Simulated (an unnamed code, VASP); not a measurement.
**CuAu3: VASP beside the unnamed code**

Aim: how closely do two programs agree when they are given the same cell, functional and k mesh? The cell is taken from a series of VASP runs on this material, whose earlier steps may have relaxed, scaled or displaced it; both programs get it as it stands.

Method: plane waves, with VASP 6.6.1 beside it; relaxation of cell and atoms at PBE, in the unnamed code.

## (1) The structure

The structure is cubic, space group Pm-3m (No. 221). Conventional cell: a = 4.046 Å, b = 4.046 Å, c = 4.046 Å, α = 90.00°, β = 90.00°, γ = 90.00°. Nearest to Au lie 8 Au at 2.86 Å and 4 Cu at 2.86 Å. Cu has 12 Au at 2.86 Å nearest. Farther neighbours are not listed.

## (2) the unnamed code: relaxation of cell and atoms, PBE

The unnamed code runs on its default PAW (the set named soft_2) files.

The relaxed volume is the usual yardstick between codes: its relative difference is about their pressure difference at one cell divided by the bulk modulus.

The input, input.yaml:

```yaml
crystal:
  lattice:
    - [4.0463971485, 0.0, 0.0]
    - [0.0, 4.0463971485, 0.0]
    - [0.0, 0.0, 4.0463971485]
  atoms:
    - { symbol: Au, position: [0.5, 0.5, 0.0] }
    - { symbol: Au, position: [0.5, 0.0, 0.5] }
    - { symbol: Au, position: [0.0, 0.5, 0.5] }
    - { symbol: Cu, position: [0.0, 0.0, 0.0] }
hamiltonian:
  xc: pbe
  pseudopotentials: { kind: paw }
kpoints:
  mp_grid: { grid: [10, 10, 10] }
scf:
  occupations: { method: methfessel_paxton, width: 0.15 }
relax:
  f_tol: 0.01
  max_steps: 60
  cell: { stress_tol: 0.05 }
output:
  forces: true
  stress: true
```

Command:

```sh
$ dft run input.yaml --threads 4 --pin off --max-ram 9216MiB --backend cpu --events-out ev --progress --plain --runs-dir out
```

Numbers of over 12 decimals in the logs are rounded to 6 here.

Log:

```text
Engine: dft, aarch64-unknown-linux-gnu
Pseudopotentials: kind: paw
Pseudopotential: Au, paw, valence charge 19, recommended cutoff 420 eV (normal), Au.paw
Pseudopotential: Cu, paw, valence charge 19, recommended cutoff 420 eV (normal), Cu.paw
Functional definition: PBE
  parameter kappa = 0.804
  parameter beta = 0.066725
  exchange = pbe_x(kappa = kappa, mu = beta*pi^2/3)
  correlation = pbe_c(beta = beta)
Crystal: 4 atoms, lattice volume = 66.253 Å³
Basis set: ecut = 420 eV, 1309 PW (Γ), exchange–correlation on 60×60×60 points (8 copies of the dense FFT grid, shifted against one another)
Bands: 46, of which v1, the nominal top of the filled ones, is band 38 counted from 1 (37 counted from 0)
Symmetry: 48 space group operations
Space group: Pm-3m (ITA 221), of the structure as read, at distance tolerance 4.0e-5 Å
k-points: 56 of 1000
Non-local potential: Au, projectors of the file, l = 0: 3, l = 1: 2, l = 2: 2, l = 3: 1
Non-local potential: Cu, projectors of the file, l = 0: 3, l = 1: 2, l = 2: 3, l = 3: 1
PAW form: soft (Blöchl's): semilocal exchange-correlation on the pseudo side does not see the compensation charge
PAW one-centre angular grid: Au, 590 points (default); XC on 64 Gauss nodes
PAW one-centre angular grid: Cu, 590 points (default); XC on 64 Gauss nodes
Initial density: superposition of atomic densities (neutral atoms: chi_scale 0, normalization atom), corrected by the library's trained network
Initial wavefunctions: pseudopotential atomic-orbital guess
Functional: x = pbe(κ = 0.804, μ = 0.219515), c = pbe(β = 0.066725)
SCF iter   1: F=—  HF=-46073.239786 eV  |F-HF|=—  |Δ(HF+E_count)|=         —  Δρ=2.76e-3  dr2=3.63e-3  ethr=1.77e-3  ⟨swp⟩=6.0  Hψ=8478  notcnv=0  defer=25
preconditioner: auto → Kerker (q_TF=auto, 2.791 Å⁻¹)  [metal: Δε(μ)=0.047 eV  Ē_g=10.281 eV  σ=0.150 eV  W_gap=0.26  n_scr=26 (ndim 8)  ℏωp=30.3 eV  f_vac=0.000  D(μ)=1.27/eV (n_scr^D=6)]
SCF iter   2: F=—  HF=-46073.241647 eV  |F-HF|=—  |Δ(HF+E_count)|=   1.86e-3  S|Δr|=    0.00e0  Δρ=1.05e-3  dr2=5.14e-4  ethr=4.77e-6  ⟨swp⟩=2.0  Hψ=4729  notcnv=0  defer=25
SCF iter   3: F=—  HF=-46073.241806 eV  |F-HF|=—  |Δ(HF+E_count)|=   1.59e-4  S|Δr|=    0.00e0  Δρ=5.48e-4  dr2=2.14e-4  ethr=6.76e-7  ⟨swp⟩=2.7  Hψ=4248  notcnv=0  defer=25
SCF iter   4: F=—  HF=-46073.241814 eV  |F-HF|=—  |Δ(HF+E_count)|=   7.93e-6  S|Δr|=    0.00e0  Δρ=1.16e-4  dr2=1.02e-5  ethr=2.82e-7  ⟨swp⟩=2.0  Hψ=2699  notcnv=0  defer=25
SCF iter   5: F=—  HF=-46073.241826 eV  |F-HF|=—  |Δ(HF+E_count)|=   1.13e-5  S|Δr|=    0.00e0  Δρ=3.72e-5  dr2=6.01e-7  ethr=1.35e-8  ⟨swp⟩=2.1  Hψ=2981  notcnv=0  defer=25
SCF iter   6: F=—  HF=-46073.241826 eV  |F-HF|=—  |Δ(HF+E_count)|=   2.78e-8  S|Δr|=    0.00e0  Δρ=8.16e-6  dr2=4.43e-8  ethr=1.32e-10  ⟨swp⟩=4.0  Hψ=8707  notcnv=0
SCF iter   7: F=-46073.241826 eV  HF=-46073.241826 eV  |F-HF|=2.40e-10  |Δ(HF+E_count)|=   4.98e-9  S|Δr|=    0.00e0  Δρ=4.05e-6  dr2=8.52e-9  ethr=5.83e-11  ⟨swp⟩=3.3  Hψ=7149  notcnv=0
SCF 1 converged in 7 iterations: F = -46073.241826 eV  dr2 = 8.52e-9
  greatest PAW one-centre occupation: 1.000 electrons in one spin orbital (limit 2), on the Au atom at site 2 (counted from 0), in its partial waves of l = 0
relax step   1: F+E_penalty+E_count = -46073.24182570 eV  Δ(F+E_penalty+E_count) = +0.000e0 eV  max|allowed force component| = 4.423e-28 eV/Å  Δτ_max = 0.0000 Å  P = +0.153 GPa  Ω = 66.253 Å³  (7 SCF iters, dr2 threshold 1.00e-7 eV, accepted)
[...]
relax step   2: F+E_penalty+E_count = -46073.24172971 eV  Δ(F+E_penalty+E_count) = +9.599e-5 eV  max|allowed force component| = 1.446e-29 eV/Å  Δτ_max = 0.0000 Å  P = -0.196 GPa  Ω = 66.421 Å³  energy of the carried Pulay correction = -7.258e-5 eV  (5 SCF iters, dr2 threshold 5.83e-8 eV, rejected (line search))
[...]
relax step   3: F+E_penalty+E_count = -46073.24182876 eV  Δ(F+E_penalty+E_count) = -3.060e-6 eV  max|allowed force component| = 1.246e-28 eV/Å  Δτ_max = 0.0000 Å  P = -0.001 GPa  Ω = 66.326 Å³  energy of the carried Pulay correction = -3.174e-5 eV  (9 SCF iters, accepted)
[...]
relax step   4: F+E_penalty+E_count = -46073.24186394 eV  Δ(F+E_penalty+E_count) = -3.519e-5 eV  max|allowed force component| = 1.178e-28 eV/Å  Δτ_max = 0.0000 Å  P = -0.001 GPa  Ω = 66.326 Å³  stress off target by 9.82e-4 GPa  SCF on the basis re-selected at this cell (its energy is not comparable with the rows above)  (4 SCF iters)
basis re-selected at this cell: Δ(F+E_penalty+E_count) = -3.519e-5 eV, ΔP = -0.000 GPa vs the last step (what re-selecting the basis moved, of the pressure what is left beyond the Pulay correction that the steps carried, after the strain that the cell walked since its last selection, with what the two solves' SCF thresholds leave and, on support functions, any second-order correction that the steps lacked; it is no m [...]
SCF converged after 4 iterations
Stability not checked: this state was not tested for a lower state beside it, because cold or Methfessel-Paxton smearing, or corrected tetrahedra, fill the levels in a way that the test cannot read (fill_not_monotonic; see scf.lower_state_search)
Free energy (F): -46073.241864 eV
Harris-Foulkes:  -46073.241864 eV  (|F-HF|=7.28e-12)
Internal energy: -46073.241789 eV  (E = F + TS)
E sigma→0 (E₀):  -46073.241845 eV
Entropy (-TS):   -0.000075 eV (-0.019 meV/atom)
Fermi energy:    18.666095 eV
--- Per-component energies (eV) ---
  E_band       = -1044.632490
  E_kinetic    = 2111.686045
  E_local      = -9646.918248  (includes V_loc(G=0)·N_el)
  E_nonlocal   = 619.706356
  E_hartree    = 4179.669635
  E_xc         = -771.946524
  E_vxc        = -939.079291  (∫ρ·V_xc dr)
  E_paw        = -30789.746689  (= ΣΔE_a)
  E_vpaw       = -1549.371259  (= ΣTr[D̂ρ^β])
  E_aug_tail   = 0.004751  (compensation charges beyond the density's cutoff)
  E_ewald      = -11775.697114
  E_smearing   = -0.000075  (= −TS)
  E_closure    = 0.000000  (closes the sum)
  Σ components = -46073.241864   (vs F -46073.241864, Δ=0.00e0)
--- Forces (eV/Å), atoms counted from 1 ---
  atom   1  Au     0.00000000    -0.00000000    -0.00000000
  atom   2  Au    -0.00000000     0.00000000     0.00000000
  atom   3  Au     0.00000000    -0.00000000     0.00000000
  atom   4  Cu    -0.00000000     0.00000000     0.00000000
  max |Σ_I F_I| component: 2.02e-28 eV/Å
--- Stress (GPa, compression-positive) ---
       -0.000982      -0.000000       0.000000
       -0.000000      -0.000982       0.000000
        0.000000       0.000000      -0.000982
  P = ⅓ Tr σ = -0.0010 GPa (-0.010 kbar)
--- Relaxed structure (3 steps of the walk, 2 accepted, 1 SCFs on fresh bases) ---
  F+E_penalty+E_count = -46073.24186394 eV   max|allowed force component| = 1.178e-28 eV/Å   (the final SCF, on the basis selected at the relaxed cell)
  cell:  # Å, volume = 66.3263 Å³
    - [4.047889, 0, 0.0]
    - [0, 4.047889, 0.0]
    - [0.0, 0.0, 4.047889]
  atoms:
    - { symbol: Au, position: [0.500000, 0.500000, 0] }
    - { symbol: Au, position: [0.500000, 0, 0.500000] }
    - { symbol: Au, position: [0, 0.500000, 0.500000] }
    - { symbol: Cu, position: [0, 0, 0] }
```

The job ended after 9.1 s (4 threads of Arm Neoverse V1, shared host; peak memory 0.47 GiB).

## (3) VASP: relaxation of cell and atoms, PBE

The same cell, functional, mesh and smearing now go to VASP, with its own data sets and cutoff.

Lines of VASP's logs that name or quote its potential files are left out.

The input, INCAR:

```
SYSTEM = CuAu3
PREC = Accurate
ENCUT = 450
EDIFF = 1E-06
NELM = 100
ISMEAR = 1
SIGMA = 0.15
LREAL = .FALSE.
ALGO = Normal
GGA = PE
NBANDS = 28
LASPH = .TRUE.
LORBIT = 11
LWAVE = .FALSE.
LCHARG = .FALSE.
KPAR = 8
IBRION = 2
NSW = 50
ISIF = 3
EDIFFG = -0.006
```

The input, POSCAR:

```
CuAu3
1.0
    4.0463971485      0.0000000000      0.0000000000
    0.0000000000      4.0463971485      0.0000000000
    0.0000000000      0.0000000000      4.0463971485
Au Cu
3 1
Direct
    0.5000000000      0.5000000000      0.0000000000
    0.5000000000      0.0000000000      0.5000000000
    0.0000000000      0.5000000000      0.5000000000
    0.0000000000      0.0000000000      0.0000000000
```

The input, KPOINTS:

```
Automatic mesh
0
Gamma
10 10 10
0 0 0
```

PAW data sets: Au and Cu (PBE family, release 64).

Command:

```sh
$ mpirun -np 8 vasp_std
```

Log:

```text
[banner, memory and clock lines left out]
running    8 mpi-ranks, on    1 nodes
 distrk:  each k-point on    1 cores,    8 groups
 distr:  one band on    1 cores,    1 groups

 POSCAR found type information on POSCAR AuCu
 POSCAR found :  2 types and       4 ions
|                                                                             |
|           W    W    AA    RRRRR   N    N  II  N    N   GGGG   !!!           |
|           W    W   A  A   R    R  NN   N  II  NN   N  G    G  !!!           |
|           W    W  A    A  R    R  N N  N  II  N N  N  G       !!!           |
|           W WW W  AAAAAA  RRRRR   N  N N  II  N  N N  G  GGG   !            |
|           WW  WW  A    A  R   R   N   NN  II  N   NN  G    G                |
|           W    W  A    A  R    R  N    N  II  N    N   GGGG   !!!           |
|                                                                             |
|     For optimal performance we recommend to set                             |
|       NCORE = 2 up to number-of-cores-per-socket                            |
|     NCORE specifies how many cores store one orbital (NPAR=cpu/NCORE).      |
|     This setting can greatly improve the performance of VASP for DFT.       |
|     The default, NCORE=1 might be grossly inefficient on modern             |
|     multi-core architectures or massively parallel machines. Do your        |
|     Unfortunately you need to use the default for GW and RPA                |
|     calculations (for HF NCORE is supported but not extensively tested      |
|     yet).                                                                   |
|                                                                             |

 LDA part: xc-table for (Slater+PW92), standard interpolation
 POSCAR, INCAR and KPOINTS ok, starting setup
 FFT: planning ... GRIDC
 FFT: planning ... GRID_SOFT
 FFT: planning ... GRID
 WAVECAR not read
 entering main loop
       N       E                     dE             d eps       ncg     rms          rms(c)
DAV:   1     0.346192895999E+03    0.34619E+03   -0.19916E+04  3200   0.171E+03
DAV:   2     0.778843224268E+01   -0.33840E+03   -0.31844E+03  3324   0.380E+02
DAV:   3    -0.144189718724E+02   -0.22207E+02   -0.21262E+02  3608   0.104E+02
DAV:   4    -0.148972397682E+02   -0.47827E+00   -0.47694E+00  3544   0.139E+01
DAV:   5    -0.149097344652E+02   -0.12495E-01   -0.12494E-01  4060   0.243E+00    0.158E+01
DAV:   6    -0.139284960545E+02    0.98124E+00   -0.98021E+00  4212   0.593E+01    0.879E+00
DAV:   7    -0.137261580119E+02    0.20234E+00   -0.41029E+00  3652   0.885E+01    0.938E+00
DAV:   8    -0.135006420309E+02    0.22552E+00   -0.27770E+00  4356   0.235E+01    0.381E+00
DAV:   9    -0.135033273338E+02   -0.26853E-02   -0.17911E-01  4080   0.106E+01    0.821E-01
DAV:  10    -0.134932596571E+02    0.10068E-01   -0.81722E-02  3640   0.664E+00    0.147E-01
DAV:  11    -0.134930876018E+02    0.17206E-03   -0.28932E-03  4752   0.108E+00    0.486E-02
DAV:  12    -0.134930802996E+02    0.73022E-05   -0.29011E-04  4732   0.404E-01    0.218E-02
DAV:  13    -0.134930739060E+02    0.63936E-05   -0.51418E-05  4684   0.167E-01    0.366E-03
DAV:  14    -0.134930738702E+02    0.35790E-07   -0.75907E-07  2064   0.893E-03
   1 F= -.13493074E+02 E0= -.13493132E+02  d E =-.134931E+02
 curvature:   0.00 expect dE= 0.000E+00 dE for cont linesearch  0.000E+00
 trial: gam= 0.00000 g(F)=  0.000E+00 g(S)=  0.400E-05 ort = 0.000E+00 (trialstep = 0.100E+01)
 search vector abs. value=  0.400E-05
 reached required accuracy - stopping structural energy minimisation
```

OUTCAR, selected parts (step 3):

```text
ion  position               nearest neighbor table
   1  0.500  0.500  0.000-   2 2.86   3 2.86   4 2.86   2 2.86   3 2.86   2 2.86   4 2.86   2 2.86
                             3 2.86   4 2.86   3 2.86   4 2.86
   2  0.500  0.000  0.500-   1 2.86   3 2.86   4 2.86   1 2.86   4 2.86   1 2.86   3 2.86   1 2.86
                             3 2.86   4 2.86   4 2.86   3 2.86
   3  0.000  0.500  0.500-   1 2.86   2 2.86   4 2.86   1 2.86   4 2.86   2 2.86   4 2.86   4 2.86
                             1 2.86   2 2.86   1 2.86   2 2.86
   4  0.000  0.000  0.000-   1 2.86   2 2.86   3 2.86   2 2.86   3 2.86   1 2.86   3 2.86   3 2.86
                             1 2.86   2 2.86   2 2.86   1 2.86

  LATTYP: Found a simple cubic cell.
 ALAT       =     4.0463971485

 Subroutine GETGRP returns: Found 48 space group operations
 (whereof 48 operations were pure point group operations)

The static configuration has the point symmetry O_h .

 Found     56 irreducible k-points:

   k-points           NKPTS =     56   k-points in BZ     NKDIM =     56   number of bands    NBANDS=     28

   dimension x,y,z NGX =    28 NGY =   28 NGZ =   28
   dimension x,y,z NGXF=    56 NGYF=   56 NGZF=   56

   ENCUT  =  450.0 eV  33.07 Ry    5.75 a.u.   7.00  7.00  7.00*2*pi/ulx,y,z

   NELECT =      44.0000    total number of electrons

 k-points in reciprocal lattice and weights: Automatic mesh
   0.00000000  0.00000000  0.00000000       0.001
   0.10000000  0.00000000  0.00000000       0.006
   0.20000000  0.00000000  0.00000000       0.006
   0.30000000  0.00000000  0.00000000       0.006
   0.40000000  0.00000000  0.00000000       0.006
   0.50000000  0.00000000  0.00000000       0.003
   0.10000000  0.10000000  0.00000000       0.012
   0.20000000  0.10000000  0.00000000       0.024
   0.30000000  0.10000000  0.00000000       0.024
[...]
0.50000000  0.50000000  0.40000000       0.006
   0.50000000  0.50000000  0.50000000       0.001

 average (electrostatic) potential at core
       1 -65.2189       2 -65.2189       3 -65.2189       4 -62.2611

 E-fermi :   8.4373

 k-point     1 :       0.0000    0.0000    0.0000
  band No.  band energies     occupation
    ...
     17       6.8804      2.00000
     18       6.8804      2.00000
     19       7.0323      2.00000
     20       7.0323      2.00000
     21       7.0323      2.00000
     22       9.5983     -0.00000
     23       9.5983     -0.00000
     24       9.5983     -0.00000
     25      14.0250      0.00000
     26      14.0250      0.00000
    ...

 k-point     2 :       0.1000    0.0000    0.0000
  band No.  band energies     occupation
    ...
     17       6.8189      2.00000
     18       6.8806      2.00000
     19       6.9460      2.00000
     20       6.9460      2.00000
     21       7.0323      2.00000
     22       8.8496     -0.00071
     23      10.0094     -0.00000
     24      10.0094     -0.00000
     25      14.0011      0.00000
     26      14.3075      0.00000
    ...

 k-point     3 :       0.2000    0.0000    0.0000
  band No.  band energies     occupation
    ...
     18       6.7707      2.00000
     19       6.7707      2.00000
     20       6.8811      2.00000
     21       7.0324      2.00000
     22       7.4562      2.00000
     23      10.9248     -0.00000
     24      10.9248     -0.00000
     25      13.9359      0.00000
     26      14.1125      0.00000
     27      17.1891      0.00000
    ...

  Total       -0.0105083     -0.0105083     -0.0105083      0.0000000     -0.0000000     -0.0000000
  in kB       -0.2541184     -0.2541184     -0.2541184      0.0000000     -0.0000000     -0.0000000
  external PRESSURE =      -0.2541184 kB  Pullay stress =       0.0000000 kB

  energy-cutoff  :      450.00
  volume of cell :       66.25
      direct lattice vectors                 reciprocal lattice vectors
     4.046397148  0.000000000  0.000000000     0.247133428  0.000000000  0.000000000
     0.000000000  4.046397148  0.000000000     0.000000000  0.247133428  0.000000000
     0.000000000  0.000000000  4.046397148     0.000000000  0.000000000  0.247133428

 POSITION                                       TOTAL-FORCE (eV/Angst)
 -----------------------------------------------------------------------------------
      2.02320      2.02320      0.00000         0.000000      0.000000      0.000000
      2.02320      0.00000      2.02320         0.000000      0.000000      0.000000
      0.00000      2.02320      2.02320         0.000000      0.000000      0.000000
      0.00000      0.00000      0.00000         0.000000      0.000000      0.000000
 -----------------------------------------------------------------------------------
    total drift:                                0.000000      0.000000      0.000000

  FREE ENERGIE OF THE ION-ELECTRON SYSTEM (eV)
  ---------------------------------------------------
  free  energy   TOTEN  =       -13.4930738702 eV

  energy  without entropy=      -13.4932493638  energy(sigma->0) =      -13.49313237

 reached required accuracy - stopping structural energy minimisation

 total charge
# of ion       s       p       d       tot
------------------------------------------
    1        0.560   0.358   8.729   9.648
    2        0.560   0.358   8.729   9.648
    3        0.560   0.358   8.729   9.648
    4        0.336   0.244   9.245   9.825
--------------------------------------------------
tot          2.017   1.319  35.432  38.768

[... 3 further parts left out ...]
```

CONTCAR:

```
CuAu3
   1.00000000000000
     4.0463971484999997    0.0000000000000000    0.0000000000000000
     0.0000000000000000    4.0463971484999997    0.0000000000000000
     0.0000000000000000    0.0000000000000000    4.0463971484999997
  Au              Cu
     3     1
Direct
     0.5000000000000000    0.5000000000000000    0.0000000000000000
     0.5000000000000000    0.0000000000000000    0.5000000000000000
     0.0000000000000000    0.5000000000000000    0.5000000000000000
     0.0000000000000000    0.0000000000000000    0.0000000000000000
```

## (4) Comparison

Known differences besides the potentials themselves: both relaxations stop at a tolerance, which leaves soft axes loose, and VASP keeps its plane-wave basis; the data sets hold 76 valence electrons in the unnamed code (default PAW (the set named soft_2) files) and 44 in VASP; the cutoff is 420 eV in the unnamed code and 450 eV in VASP; the unnamed code adds a Pulay correction to the stress that steers its cell, VASP none. Total energies have different zeros and are not compared.

Compared:

```tsv
quantity	unnamed code	VASP	difference
volume (Å³)	66.33	66.25	+0.11 %
edge a after relaxation, in the typed setting (Å)	4.048	4.046	+0.04 %
```

The walks stopped with 0.00 GPa left in the unnamed code and -0.03 GPa in VASP; each walk ends within a tolerance, so the volume difference is uncertain by about these residues over the bulk modulus, most in soft cells.

## (5) Outcome

```json
{
  "difference in volume (relaxation of cell and atoms, PBE)": "0.11 %"
}
```

**Reading.** The difference in volume is 0.11 % (relaxation of cell and atoms, PBE), within the 1.2 % picked in this series as the mark of a large difference, as far as the stopping tolerances let one tell. Such differences can come from data sets, numerical settings and the points named under the comparisons, not from the functional's error against experiment.

[Lines on the potential files, build, host, timing and source positions are cut from VASP's logs without a mark.]

[Logs are printed without paths, hosts, clocks, repeated set-up lines and the standing remarks that a program may print on its own settings, such as how far it seeks lower states.]

[Hosts, paths, dates, database ids (printed as entryN), source tags and the programs' standing remarks are cut or masked in the printed files.]
